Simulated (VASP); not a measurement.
## FePt (Tetraferroplatinum) with LDA: from relaxation to properties

What structure and properties does LDA give FePt (Tetraferroplatinum), and how near are they to the measured ones? The steps: magnetic order: ferromagnetic, magnetic order: antiferromagnetic, q = (0, 0, 1/2), magnetic order: antiferromagnetic, q = (1/2, 1/2, 1/2), magnetic order: antiferromagnetic, q = (1/2, 1/2, 0), the orders side by side, relaxing cell and atoms (LDA), second relaxation, density, ELF and potential (LDA), bands along the symmetry lines (LDA), total and projected DOS (LDA), electric field gradients (LDA) and ionic relaxation at fixed cell (LDA), changed input. The start is a cell from a database of measured crystal structures.

Method: LDA, spin-polarised from a ferromagnetic start (one magnetic atom a cell); plane waves and PAW (Fe, Pt), in the first sound run; inputs show where later runs differ, in VASP 6.6.1.

**What experiment says.**

“Dynamical properties of ordered Fe-Pt alloys” (2015, arxiv:1501.05550) quotes from earlier work for FePt, L1_0 tetragonal (quoted experimental value, 300 K): lattice constant c (c, ferromagnetic phase) 3.713 Å.

Report form: the programs' logs are mostly left out.

### Step 1. The starting structure

The structure is tetragonal, space group P4/mmm (No. 123). The conventional cell has a = 2.724 Å, b = 2.724 Å, c = 3.720 Å, α = 90.00°, β = 90.00°, γ = 90.00°. Fe has 8 Pt at 2.68 Å and 4 Fe at 2.72 Å nearest. Nearest to Pt lie 8 Fe at 2.68 Å and 4 Pt at 2.72 Å. Farther neighbours are not listed.

Structure file:

```cif
data_structure
_symmetry_space_group_name_H-M 'P4/mmm'
_symmetry_Int_Tables_number 123
_cell_length_a 2.7235
_cell_length_b 2.7235
_cell_length_c 3.7200
_cell_angle_alpha 90.000
_cell_angle_beta 90.000
_cell_angle_gamma 90.000
_cell_volume 27.59
loop_
_atom_site_label
_atom_site_type_symbol
_atom_site_symmetry_multiplicity
_atom_site_Wyckoff_symbol
_atom_site_fract_x
_atom_site_fract_y
_atom_site_fract_z
_atom_site_occupancy
Fe1 Fe 1 a 0.00000 0.00000 0.00000 1
Pt1 Pt 1 d 0.50000 0.50000 0.50000 1
```

### Step 2. Magnetic order: ferromagnetic

The properties of a magnet depend on its order, so a few collinear patterns are compared first on the cell as listed, beginning with all moments parallel. LDA, the lowest rung, knows the local density alone.

INCAR

```
SYSTEM = FePt
PREC = Accurate
ENCUT = 400
EDIFF = 1E-06
NELM = 100
ISMEAR = 1
SIGMA = 0.2
LREAL = .FALSE.
ALGO = Normal
GGA = CA
NBANDS = 18
ISPIN = 2
MAGMOM = 3 0
LASPH = .TRUE.
LMAXMIX = 4
LORBIT = 11
LWAVE = .FALSE.
LCHARG = .FALSE.
KPAR = 4
ISIF = 2
```

POSCAR

```
FePt
1.0
    2.7235000000      0.0000000000      0.0000000000
    0.0000000000      2.7235000000      0.0000000000
    0.0000000000      0.0000000000      3.7200000000
Fe Pt
1 1
Direct
    0.0000000000      0.0000000000      0.0000000000
    0.5000000000      0.5000000000      0.5000000000
```

KPOINTS

```
Automatic mesh
0
Gamma
8 8 6
0 0 0
```

PAW data sets: Fe and Pt (LDA family, release 64).

The run is started by

```
> mpirun -np 4 vasp_std
```

Elapsed: 13 s, on 4 MPI ranks of Intel Xeon Platinum 8375C at 2.90GHz (Ice Lake), shared host; peak memory 0.54 GiB; 47 s of CPU time.

The k-mesh is coarse for a metal. At this level the cell is under a tension of 12.7 GPa, so at these settings it is away from equilibrium.

Numbers from this step:

```yaml
scf_cycles: 15
electrons: 18
bands: 18
irreducible_k_points: 60
symmetry_operations: 16
free_energy_toten: -16.95 eV
energy_at_zero_smearing: -16.96 eV
fermi_energy: 8.412 eV
pressure: -12.68 GPa
moment_of_the_cell_from_the_last_line_of_the_log: 3.253 μB
metallic: yes
```

Spin moment in the PAW sphere by atom:

```csv
atom,spin moment in the PAW sphere (μB)
Fe1,2.83
Pt2,0.36
```

The run ends ferromagnetic with a largest moment of 2.83 μB, and the mesh shows no gap.

### Step 3. Magnetic order: antiferromagnetic, q = (0, 0, 1/2)

This step: LDA, spin-polarised from an antiferromagnetic start; plane waves and PAW (Fe, Pt) (VASP 6.6.1).

System of this step: FePt (Tetraferroplatinum). Symmetry: P4/mmm, No. 123, tetragonal system. The conventional cell has a = 2.724 Å, b = 2.724 Å, c = 3.720 Å, α = 90.00°, β = 90.00°, γ = 90.00°. Nearest to Fe lie 8 Pt at 2.68 Å and 4 Fe at 2.72 Å. Pt has 8 Fe at 2.68 Å and 4 Pt at 2.72 Å nearest. Farther neighbours are not listed.

Next, a pattern with opposite moments, which needs a doubled cell; q is given in the reciprocal vectors of the primitive cell.

INCAR: that of step 2 with these lines changed.

```diff
@@ -10,5 +10,5 @@
 GGA = CA
-NBANDS = 18
+NBANDS = 26
 ISPIN = 2
-MAGMOM = 3 0
+MAGMOM = 3 -3 0 0
 LASPH = .TRUE.
```

POSCAR

```
FePt
1.0
    2.7235000000      0.0000000000      0.0000000000
    0.0000000000      2.7235000000      0.0000000000
    0.0000000000      0.0000000000      7.4400000000
Fe Pt
2 2
Direct
    0.0000000000      0.0000000000      0.0000000000
    0.0000000000      0.0000000000      0.5000000000
    0.5000000000      0.5000000000      0.2500000000
    0.5000000000      0.5000000000      0.7500000000
```

KPOINTS

```
Automatic mesh
0
Gamma
8 8 3
0 0 0
```

The run is started by

```
> mpirun -np 4 vasp_std
```

Elapsed: 19 s, on 4 MPI ranks; peak memory 0.66 GiB; 72 s of CPU time.

At this level the cell is under a tension of 14.5 GPa, so at these settings it is away from equilibrium.

Numbers from this step:

| Property | Result |
| --- | --- |
| SCF cycles | 16 |
| electrons | 36 |
| bands | 26 |
| irreducible k-points | 30 |
| free energy (TOTEN) | -33.93 eV |
| energy at zero smearing | -33.93 eV |
| Fermi energy | 8.549 eV |
| pressure | -14.53 GPa |

Spin moment in the PAW sphere by atom:

```csv
atom,spin moment in the PAW sphere (μB)
Fe1,2.77
Fe2,-2.77
Pt3,0.00
Pt4,0.00
```

The energy lies -5.2 meV an atom from the first pattern. The run ends antiferromagnetic with a largest moment of 2.77 μB, and the mesh shows no gap.

### Step 4. Magnetic order: antiferromagnetic, q = (1/2, 1/2, 1/2)

INCAR is that of step 3.

POSCAR

```
FePt
1.0
    5.4470000000      0.0000000000      0.0000000000
    2.7235000000      2.7235000000      0.0000000000
    2.7235000000      0.0000000000      3.7200000000
Fe Pt
2 2
Direct
    0.0000000000      0.0000000000      0.0000000000
    0.5000000000      0.0000000000      0.0000000000
    0.7500000000      0.5000000000      0.5000000000
    0.2500000000      0.5000000000      0.5000000000
```

KPOINTS

```
Automatic mesh
0
Gamma
8 8 8
0 0 0
```

The run is started by

```
> mpirun -np 4 vasp_std
```

Wall time 42 s (4 MPI ranks); peak memory 0.89 GiB; 2.7 min of CPU time.

At this level the cell is under a tension of 15.0 GPa, so at these settings it is away from equilibrium.

This step gave:

```yaml
scf_cycles: 15
irreducible_k_points: 59
free_energy_toten: -33.80 eV
energy_at_zero_smearing: -33.80 eV
fermi_energy: 8.705 eV
pressure: -14.98 GPa
```

Spin moment in the PAW sphere by atom:

```csv
atom,spin moment in the PAW sphere (μB)
Fe1,2.71
Fe2,-2.71
Pt3,0.00
Pt4,0.00
```

The energy lies +27.8 meV an atom from the first pattern. The run ends antiferromagnetic with a largest moment of 2.71 μB, and the mesh shows no gap.

### Step 5. Magnetic order: antiferromagnetic, q = (1/2, 1/2, 0)

INCAR is that of step 4.

POSCAR

```
FePt
1.0
    5.4470000000      0.0000000000      0.0000000000
    2.7235000000      2.7235000000      0.0000000000
    0.0000000000      0.0000000000      3.7200000000
Fe Pt
2 2
Direct
    0.0000000000      0.0000000000      0.0000000000
    0.5000000000      0.0000000000      0.0000000000
    0.0000000000      0.5000000000      0.5000000000
    0.5000000000      0.5000000000      0.5000000000
```

KPOINTS

```
Automatic mesh
0
Gamma
8 8 6
0 0 0
```

The run is started by

```
> mpirun -np 4 vasp_std
```

Run time: 39 s. Hardware: 4 MPI ranks; peak memory 0.85 GiB.

At this level the cell is under a tension of 15.2 GPa, so at these settings it is away from equilibrium.

This step gave:

```
SCF cycles              : 17
irreducible k-points    : 60
free energy (TOTEN)     : -33.39 eV
energy at zero smearing : -33.38 eV
Fermi energy            : 8.740 eV
pressure                : -15.22 GPa
```

Spin moment in the PAW sphere by atom:

```csv
atom,spin moment in the PAW sphere (μB)
Fe1,2.50
Fe2,-2.50
Pt3,0.00
Pt4,0.00
```

The energy lies +133.2 meV an atom from the first pattern. The run ends antiferromagnetic with a largest moment of 2.50 μB, and the mesh shows no gap.

### Step 6. The orders side by side

This step: collinear orders at LDA; plane waves and PAW (VASP 6.6.1).

This step runs nothing: it gathers the runs above.

Patterns, by row:

```csv
start,atoms,energy less that of the first (meV/atom),largest site moment (μB),end state
ferromagnetic,2,0,2.83,ferromagnetic
"antiferromagnetic, q = (0, 0, 1/2)",4,-5.2,2.77,antiferromagnetic
"antiferromagnetic, q = (1/2, 1/2, 1/2)",4,27.8,2.71,antiferromagnetic
"antiferromagnetic, q = (1/2, 1/2, 0)",4,133.2,2.5,antiferromagnetic
```

The session goes on in the lowest magnetic state found: antiferromagnetic, q = (0, 0, 1/2). The next one lies 5.2 meV an atom higher.

### Step 7. Relaxing cell and atoms (LDA)

This step: LDA, spin-polarised from an antiferromagnetic start; plane waves and PAW (Fe, Pt) (VASP 6.6.1).

Properties are meant for the cell that this level of theory prefers, so cell and atoms are relaxed first (ISIF = 3) until forces and stress are small; EDIFFG sets the threshold.

INCAR: that of step 5 with these lines changed.

```diff
@@ -12,3 +12,3 @@
 ISPIN = 2
-MAGMOM = 3 -3 0 0
+MAGMOM = 2.77 -2.77 0 0
 LASPH = .TRUE.
@@ -19,2 +19,5 @@
 KPAR = 4
-ISIF = 2
+IBRION = 2
+NSW = 60
+ISIF = 3
+EDIFFG = -0.01
```

POSCAR

```
FePt
1.0
    2.7235000000      0.0000000000      0.0000000000
    0.0000000000      2.7235000000      0.0000000000
    0.0000000000      0.0000000000      7.4400000000
Fe Pt
2 2
Direct
    0.0000000000      0.0000000000      0.0000000000
    0.0000000000      0.0000000000      0.5000000000
    0.5000000000      0.5000000000      0.2500000000
    0.5000000000      0.5000000000      0.7500000000
```

KPOINTS

```
Automatic mesh
0
Gamma
8 8 3
0 0 0
```

The run is started by

```
> mpirun -np 4 vasp_std
```

Wall time 2.1 min (4 MPI ranks); peak memory 0.72 GiB; 8.4 min of CPU time.

The magnetic order is the lowest of the few collinear ones that converged above; longer or canted patterns were not tried. The cell is doubled for it, so bands and modes from the zone boundary of the chemical cell fold onto Γ and the labels are those of the larger cell. The run keeps the 16 symmetry operations of its start, so it cannot find a distortion of lower symmetry.

Relaxation path:

```csv
step,energy less that of the first step (eV),largest force (eV/Å),pressure (GPa),volume (Å³)
1,0.0000,0.0000,-14.54,55.19
2,0.4099,0.0000,36.77,45.78
3,-0.1799,0.0000,-0.38,51.60
4,-0.1801,0.0000,-0.01,51.51
5,-0.1801,0.0000,0.34,51.44
6,-0.1827,0.0000,0.39,51.45
7,-0.1832,0.0000,0.38,51.46
8,-0.1829,0.0000,-0.74,51.69
9,-0.1832,0.0000,-0.05,51.54
```

```csv
cell as run,before,after,change
a (Å),2.724,2.679,-1.7 %
b (Å),2.724,2.679,-1.7 %
c (Å),7.440,7.183,-3.5 %
volume (Å³/atom),13.80,12.88,-6.6 %
```

The relaxed structure:

```cif
data_structure
_symmetry_space_group_name_H-M 'P 1'
_symmetry_Int_Tables_number 1
_cell_length_a 2.6785
_cell_length_b 2.6785
_cell_length_c 7.1832
_cell_angle_alpha 90.000
_cell_angle_beta 90.000
_cell_angle_gamma 90.000
_cell_volume 51.54
loop_
_atom_site_label
_atom_site_type_symbol
_atom_site_fract_x
_atom_site_fract_y
_atom_site_fract_z
_atom_site_occupancy
Fe1 Fe 0.00000 0.00000 0.00000 1
Fe2 Fe 0.00000 0.00000 0.50000 1
Pt3 Pt 0.50000 0.50000 0.25000 1
Pt4 Pt 0.50000 0.50000 0.75000 1
```

This step gave:

* irreducible k-points: 30
* free energy (TOTEN): -34.12 eV
* energy at zero smearing: -34.12 eV
* Fermi energy: 9.574 eV
* pressure: -0.04903 GPa
* SCF cycles over all ionic steps: 80

Spin moment in the PAW sphere by atom:

```csv
atom,spin moment in the PAW sphere (μB)
Fe1,2.59
Fe2,-2.59
Pt3,0.00
Pt4,0.00
```

It ends with forces that vanish by symmetry and a pressure of -0.05 GPa.

### Step 8. Second relaxation

The basis stayed that of the start cell while the cell moved. A rerun from the cell reached resets it; the error of the finite cutoff stays.

INCAR is that of step 7.

POSCAR

```
FePt
1.0
    2.6785302786      0.0000000000      0.0000000000
    0.0000000000      2.6785302786      0.0000000000
    0.0000000000      0.0000000000      7.1832222927
Fe Pt
2 2
Direct
    0.0000000000      0.0000000000      0.0000000000
    0.0000000000      0.0000000000      0.5000000000
    0.5000000000      0.5000000000      0.2500000000
    0.5000000000      0.5000000000      0.7500000000
```

KPOINTS is that of step 7.

The run is started by

```
> mpirun -np 4 vasp_std
```

Wall time 41 s (4 MPI ranks); peak memory 0.64 GiB.

Little changed from the start: no atom moved by 0.005 Å and no cell edge by 0.1 %.

Numbers from this step:

| Property | Result |
| --- | --- |
| free energy (TOTEN) | -34.11 eV |
| energy at zero smearing | -34.11 eV |
| Fermi energy | 9.581 eV |
| pressure | 0.01443 GPa |
| SCF cycles over all ionic steps | 31 |

It ends with forces that vanish by symmetry and a pressure of 0.01 GPa. The volume moved by only 0.04 %, so the volume is settled.

### Step 9. Density, ELF and potential (LDA)

The relaxed cell gets a fresh self-consistent run, on a basis set for its own volume, to fix the density and to check the remaining stress.

INCAR: that of step 8 with these lines changed.

```diff
@@ -17,7 +17,5 @@
 LWAVE = .FALSE.
-LCHARG = .FALSE.
-KPAR = 4
-IBRION = 2
-NSW = 60
-ISIF = 3
-EDIFFG = -0.01
+LCHARG = .TRUE.
+ISIF = 2
+LELF = .TRUE.
+LVHAR = .TRUE.
```

POSCAR

```
FePt
1.0
    2.6780865979      0.0000000000      0.0000000000
    0.0000000000      2.6780865979      0.0000000000
    0.0000000000      0.0000000000      7.1823997067
Fe Pt
2 2
Direct
    0.0000000000      0.0000000000      0.0000000000
    0.0000000000      0.0000000000      0.5000000000
    0.5000000000      0.5000000000      0.2500000000
    0.5000000000      0.5000000000      0.7500000000
```

KPOINTS is that of step 8.

The run is started by

```
> mpirun -np 4 vasp_std
```

It took 26 s on 4 MPI ranks; peak memory 0.47 GiB.

With spin, VASP writes an ELF for each channel.

Numbers from this step:

```yaml
bands: 28
pressure: -0.01421 GPa
```

Valence electrons inside each PAW sphere by angular momentum. Sphere charges, by row:

```csv
atom,s (e),p (e),d (e),tot (e)
Fe1,0.442,0.512,6.227,7.181
Fe2,0.442,0.512,6.227,7.181
Pt3,0.755,0.746,8.065,9.566
Pt4,0.755,0.746,8.065,9.566
```

Spin density in the ac plane at fractional y = 0.000, with atoms of Fe within 0.2 Å of it.

Values in e/Å³, 24 rows by 14 columns, each cell a mean:
```
 3.1  2.6  1.6  0.7  0.2  0.1  0.0  0.0  0.0  0.1  0.2  0.7  1.6  2.6
 1.4  1.2  0.7  0.3  0.1  0.0  0.0  0.0  0.0  0.0  0.1  0.3  0.7  1.2
 0.2  0.2  0.1  0.1  0.0  0.0  0.0  0.0  0.0  0.0  0.0  0.1  0.1  0.2
 0.0  0.0  0.0  0.0  0.0  0.0  0.0  0.0  0.0  0.0  0.0  0.0  0.0  0.0
 0.0  0.0  0.0  0.0  0.0  0.0  0.0  0.0  0.0  0.0  0.0  0.0  0.0  0.0
 0.0  0.0  0.0  0.0  0.0  0.0  0.0  0.0  0.0  0.0  0.0  0.0  0.0  0.0
 0.0  0.0  0.0  0.0  0.0  0.0  0.0  0.0  0.0  0.0  0.0  0.0  0.0  0.0
 0.0  0.0  0.0  0.0  0.0  0.0  0.0  0.0  0.0  0.0  0.0  0.0  0.0  0.0
-0.2 -0.1 -0.1  0.0  0.0  0.0  0.0  0.0  0.0  0.0  0.0  0.0 -0.1 -0.1
-0.8 -0.7 -0.4 -0.1 -0.1  0.0  0.0  0.0  0.0  0.0 -0.1 -0.1 -0.4 -0.7
-2.7 -2.3 -1.4 -0.6 -0.2  0.0  0.0  0.0  0.0  0.0 -0.2 -0.6 -1.4 -2.3
-3.9 -3.4 -2.1 -0.9 -0.3 -0.1  0.0  0.0  0.0 -0.1 -0.3 -0.9 -2.1 -3.4
-3.1 -2.6 -1.6 -0.7 -0.2 -0.1  0.0  0.0  0.0 -0.1 -0.2 -0.7 -1.6 -2.6
-1.4 -1.2 -0.7 -0.3 -0.1  0.0  0.0  0.0  0.0  0.0 -0.1 -0.3 -0.7 -1.2
-0.2 -0.2 -0.1 -0.1  0.0  0.0  0.0  0.0  0.0  0.0  0.0 -0.1 -0.1 -0.2
 0.0  0.0  0.0  0.0  0.0  0.0  0.0  0.0  0.0  0.0  0.0  0.0  0.0  0.0
 0.0  0.0  0.0  0.0  0.0  0.0  0.0  0.0  0.0  0.0  0.0  0.0  0.0  0.0
 0.0  0.0  0.0  0.0  0.0  0.0  0.0  0.0  0.0  0.0  0.0  0.0  0.0  0.0
 0.0  0.0  0.0  0.0  0.0  0.0  0.0  0.0  0.0  0.0  0.0  0.0  0.0  0.0
 0.0  0.0  0.0  0.0  0.0  0.0  0.0  0.0  0.0  0.0  0.0  0.0  0.0  0.0
 0.2  0.1  0.1  0.0  0.0  0.0  0.0  0.0  0.0  0.0  0.0  0.0  0.1  0.1
 0.8  0.7  0.4  0.1  0.1  0.0  0.0  0.0  0.0  0.0  0.1  0.1  0.4  0.7
 2.7  2.3  1.4  0.6  0.2  0.0  0.0  0.0  0.0  0.0  0.2  0.6  1.4  2.3
 3.9  3.4  2.1  0.9  0.3  0.1  0.0  0.0  0.0  0.1  0.3  0.9  2.1  3.4
```
Columns run along a (2.7 Å), rows up along c (7.2 Å). Atoms in or near the plane, at fractional coordinates: Fe at (0.00, 0.00), Fe at (0.00, 0.50).

ELF of up spins in the ac plane at fractional y = 0.000, with atoms of Fe within 0.2 Å of it. It is the smooth field of the valence electrons, not physical close to the nuclei.

Ten even steps from '0' (0.00) to '9' (0.35), each cell a mean:
```
00024568654200
11245678765421
34456899986544
44568999998654
55678999998765
45678999998765
55678999998765
44578999998754
34457899987544
22345689865432
00024568654200
00014567654100
00024568654200
11245678765421
34456899986544
44568999998654
55678999998765
45678999998765
55678999998765
44578999998754
34457899987544
22345689865432
00024568654200
00014567654100
```
Columns run along a (2.7 Å), rows up along c (7.2 Å). Atoms in or near the plane, at fractional coordinates: Fe at (0.00, 0.00), Fe at (0.00, 0.50).

ELF of down spins in the ac plane at fractional y = 0.000, with atoms of Fe within 0.2 Å of it. It is the smooth field of the valence electrons, not physical close to the nuclei.

Ten even steps from '_' (0.00) to '@' (0.29), each cell a mean:
```
______________..____________
______________..____________
______________==____________
__________....##....________
__________::..__..::________
____________________________
____________________________
__@@##__________________##@@
--..--__________________--..
__......______________......
__________....__....________
________..__________..______
__________....__....________
__..__..____..__..____..__..
::..::__________________::..
..@@%%__________________%%@@
____________________________
____________________________
__________::______::________
__________....::....________
______________@@____________
______________..____________
____________________________
____________________________
```
Columns run along a (2.7 Å), rows up along c (7.2 Å). Atoms in or near the plane, at fractional coordinates: Fe at (0.00, 0.00), Fe at (0.00, 0.50).

In this run the pressure is -0.01 GPa, small enough to go on.

(Continued in part 2 of 2.)

[Lines on the potential files, build, host, timing and source positions are cut from VASP's logs without a mark.]

[Logs are printed without paths, hosts, clocks, repeated set-up lines and the standing remarks that a program may print on its own settings, such as how far it seeks lower states.]

[Hosts, paths, dates, database ids (printed as entryN), source tags and the programs' standing remarks are cut or masked in the printed files.]

[A measured line is paired with the nearest computed mode of its activity, which favours agreement.]

[In band tables of VASP the shares of atoms and orbitals are scaled to a sum of 1 inside the atoms' spheres.]
